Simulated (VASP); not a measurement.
# SnSeS (P3m1) in VASP: notebook

Runs on SnSeS. Level: PBEsol. Tasks: single point.

Everything below comes from runs of VASP 6.6.1. Logs are shortened: lines on timing, memory, paths and dates and some standing lists are left out, and cuts for length are marked.

### Step 1. The cell of the first run

The structure is trigonal, space group P3m1 (No. 156). Conventional cell: a = 3.866 Å, b = 3.866 Å, c = 6.020 Å, α = 90.00°, β = 90.00°, γ = 120.00°. Within 3.5 Å of Sn (site symmetry 3m) lie 3 S at 2.62 Å and 3 Se at 2.69 Å. Within 3.7 Å of Se (site symmetry 3m) lie 3 Sn at 2.69 Å and 3 S at 3.64 Å. Within 3.7 Å of S (site symmetry 3m) lie 3 Sn at 2.62 Å and 3 Se at 3.64 Å.

### Step 2. Single point, PBEsol

INCAR reads:

```
PREC = Accurate
ENCUT = 500
EDIFF = 1E-6
ISMEAR = 0
SIGMA = 0.05
LREAL = F
LASPH = T
NELM = 120
ALGO = Normal
ISIF = 2
LWAVE = F
LCHARG = T
GGA = PS
LELF = T
LVHAR = T
NBANDS = 20
GGA_COMPAT = F
```

KPOINTS reads:

```
regular mesh
0
Gamma
  9 9 6
```

POSCAR reads:

```
SnSeS
1.0
    3.8661792205      0.0000000000      0.0000000000
   -1.9330896102      3.3482094205      0.0000000000
    0.0000000000      0.0000000000      6.0199159721
Sn Se S
1 1 1
Direct
    0.3333333333      0.6666666667      0.0076460600
    0.0000000000      0.0000000000      0.7577104000
    0.6666666667      0.3333333333      0.2346445400
```

Potentials or basis: VASP PAW PBE potentials, release 64 (Sn_d, Se, S).

On the command line:

```bash
cat potpaw_PBE.64/Sn_d/POTCAR potpaw_PBE.64/Se/POTCAR potpaw_PBE.64/S/POTCAR > POTCAR
mpirun -np 1 vasp_std > vasp.out
```

OUTCAR:

```text
PREC = Accurate
   ENCUT = 500
   EDIFF = 1E-6
   ISMEAR = 0
   LREAL = F
   LASPH = T
   NELM = 120
   ISIF = 2
   GGA = PS

 ion  position               nearest neighbor table
   1  0.333  0.667  0.008-   3 2.62   3 2.62   3 2.62   2 2.69   2 2.69   2 2.69
   2  0.000  0.000  0.758-   1 2.69   1 2.69   1 2.69
   3  0.667  0.333  0.235-   1 2.62   1 2.62   1 2.62

  LATTYP: Found a hexagonal cell.
 ALAT       =     3.8661792205
 C/A-ratio  =     1.5570711105

  Lattice vectors:

 A1 = (   3.8661792205,   0.0000000000,   0.0000000000)
 A2 = (  -1.9330896102,   3.3482094205,   0.0000000000)
 A3 = (   0.0000000000,   0.0000000000,   6.0199159721)

Analysis of symmetry for initial positions (statically):
=====================================================================
 Subroutine PRICEL returns:
 Original cell was already a primitive cell.

 Routine SETGRP: Setting up the symmetry group for a
 hexagonal supercell.

 Subroutine GETGRP returns: Found  6 space group operations
 (whereof  6 operations were pure point group operations)
 out of a pool of 24 trial point group operations.

The static configuration has the point symmetry C_3v.

Analysis of symmetry for dynamics (positions and initial velocities):
=====================================================================
 Subroutine PRICEL returns:
 Original cell was already a primitive cell.

 Routine SETGRP: Setting up the symmetry group for a
 hexagonal supercell.

 Subroutine GETGRP returns: Found  6 space group operations
 (whereof  6 operations were pure point group operations)
 out of a pool of 24 trial point group operations.

The dynamic configuration has the point symmetry C_3v.

 Subroutine INISYM returns: Found  6 space group operations
 (whereof  6 operations are pure point group operations),
 and found     1 'primitive' translations

----------------------------------------------------------------------------------------

                                     Primitive cell

  volume of cell :      77.9265

  direct lattice vectors                    reciprocal lattice vectors
     3.866179220  0.000000000  0.000000000     0.258653296  0.149333550  0.000000000
[... 80 lines left out ...]
   ISTART =      0    job   : 0-new  1-cont  2-samecut
   ICHARG =      2    charge: 1-file 2-atom 10-const
   ISPIN  =      1    spin polarized calculation?
   LNONCOLLINEAR =      F non collinear calculations
   LSORBIT =      F    spin-orbit coupling
   LASPH  =      T    aspherical Exc in radial PAW
   ENCUT  =  500.0 eV  36.75 Ry    6.06 a.u.   7.05  7.05 10.98*2*pi/ulx,y,z
   NELM   =    120;   NELMIN=  2; NELMDL= -5     # of ELM steps
   EDIFF  = 0.1E-05   stopping-criterion for ELM
   LREAL  =      F    real-space projection
   EDIFFG = 0.1E-04   stopping-criterion for IOM
   NSW    =      0    number of steps for IOM
   IBRION =     -1    ionic relax: 0-MD 1-quasi-New 2-CG
   NFREE  =      0    steps in history (QN), initial steepest desc. (CG)
   ISIF   =      2    stress and relaxation
   ISYM   =      2    0-nonsym 1-usesym 2-fastsym
   POTIM  = 0.5000    time-step for ionic-motion
   TEBEG  =    0.0;   TEEND  =   0.0 temperature during run
   PSTRESS=    0.0 pullay stress
   NELECT =      26.0000    total number of electrons
   NUPDOWN=      -1.0000    fix difference up-down
   EMIN   =  10.00;   EMAX   =-10.00  energy-range for DOS
   EFERMI =   0.00;   METHOD = LEGACY
   ISMEAR =     0;   SIGMA  =   0.05  broadening in eV -4-tet -1-fermi 0-gaus
   EFERMI_NEDOS =   21; number of points for ismear=-14 and -15
   IALGO  =     38    algorithm
   IMIX   =      4    mixing-type and parameters
     AMIX     =   0.40;   BMIX     =  1.00
     AMIX_MAG =   1.60;   BMIX_MAG =  1.00
  volume/ion in A,a.u.               =      25.98       175.29
  Fermi-wavevector in a.u.,A,eV,Ry     =   1.135458  2.145704 17.541502  1.289264
  Thomas-Fermi vector in A             =   2.272162
   LORBIT       =      0    0 simple, 1 ext, 2 COOP (PROOUT), +10 PAW based schemes
   GGA     = PS    functional components
   LHFCALC =     F    Hartree Fock is set to
   AEXX    =    0.0000 exact exchange contribution
   IVDW    =     0    specifies the selected vdW correction
   LEPSILON=     F    determine dielectric tensor
   LRPA    =     F    only Hartree local field effects (RPA)
 non-spin polarized calculation
 Gauss-broadening in eV      SIGMA  =   0.05
  energy-cutoff  :      500.00
  volume of cell :       77.93
 maximum number of plane-waves:      1997
   NGX = 15   NGY = 15   NGZ = 21

 number of electron      25.9999996 magnetization

 Free energy of the ion-electron system (eV)
  ---------------------------------------------------
  ext. energy  EPLUGINS =         0.00000000
  ---------------------------------------------------
  free energy    TOTEN  =       -13.49334031 eV

  energy without entropy =      -13.49334031  energy(sigma->0) =      -13.49334031

 E-fermi :   4.0434     XC(G=0):  -9.3491

 val. band max:        3.7629736059   @ k =   0.0000   0.0000   0.0000
 cond. band min:       4.4933830209   @ k =   0.0000   0.0000   0.0000
 fundamental gap:      0.7304094150
 Fermi energy:         4.0434355212

 k-point     1 :       0.0000    0.0000    0.0000
  band No.  band energies     occupation
      1     -17.4328      2.00000
      2     -17.4328      2.00000
      3     -17.4142      2.00000
      4     -17.3869      2.00000
      5     -17.3869      2.00000
      6     -10.0195      2.00000
[... 541 lines left out ...]
     19      11.1295      0.00000
     20      12.8678      0.00000

 [... further k-points ...]

------------------------ aborting loop because EDIFF is reached ----------------------------------------

  FORCE on cell =-STRESS in cart. coord.  units (eV):
  Direction    XX          YY          ZZ          XY          YZ          ZX
  --------------------------------------------------------------------------------------
  -------------------------------------------------------------------------------------
  Total       -1.3586071     -1.3586071      1.0827541     -0.0000000      0.0000000      0.0000000
  in kB      -27.9331202    -27.9331202     22.2615489     -0.0000000      0.0000000      0.0000000
  external PRESSURE =     -11.2015639 kB  Pullay stress =       0.0000000 kB

 VOLUME and BASIS-vectors are now :
 -----------------------------------------------------------------------------
  energy-cutoff  :      500.00
  volume of cell :       77.93
      direct lattice vectors                 reciprocal lattice vectors
     3.866179220  0.000000000  0.000000000     0.258653296  0.149333550  0.000000000
    -1.933089610  3.348209420  0.000000000     0.000000000  0.298667101  0.000000000
     0.000000000  0.000000000  6.019915972     0.000000000  0.000000000  0.166115275

 POSITION                                       TOTAL-FORCE (eV/Angst)
 -----------------------------------------------------------------------------------
     -0.00000      2.23214      0.04603        -0.000000      0.000000      0.075134
      0.00000      0.00000      4.56135        -0.000000      0.000000     -0.493640
      1.93309      1.11607      1.41254         0.000000     -0.000000      0.418506
 -----------------------------------------------------------------------------------
    total drift:                               -0.000001      0.000000      0.000497

  FREE ENERGIE OF THE ION-ELECTRON SYSTEM (eV)
  ---------------------------------------------------
  free  energy   TOTEN  =       -13.4933403117 eV

  energy  without entropy=      -13.4933403117  energy(sigma->0) =      -13.49334031
```

Wall time 62 s (1 thread of Intel Xeon (Emerald Rapids), shared host); peak memory 0.25 GiB.

What came out:

```
Free energy            : -13.4933 eV
Pressure               : -1.1 GPa
Largest force          : 0.494 eV/Å
Band gap on the k mesh : 0.73 eV
```

Forces on the atoms (eV/Å):
```
Sn   0.000  0.000  0.075
Se   0.000  0.000 -0.494
S    0.000  0.000  0.419
```

Levels at points of the mesh, in eV from the valence-band top:
```csv
k point,band 11,band 12,band 13,band 14,band 15,band 16
"(0.00, 0.00, 0.00)",-0.56,-0.56,0.00,0.73,2.61,4.43
"(0.00, 0.00, 0.50)",-1.34,-0.49,-0.49,1.80,2.66,4.19
```

Caveat: the stress differs along the axes, from -3 to 2 GPa; semilocal functionals underestimate gaps, and a narrow one can read as zero; the PAW data sets were made with another functional, which shifts forces and pressure a little; spin-orbit coupling is left out, which moves the levels of the heavy elements; this functional lacks dispersion, which binds layers or chains, so the pressure and a relaxed spacing across them are unreliable.

(Continued in part 2 of 2.)
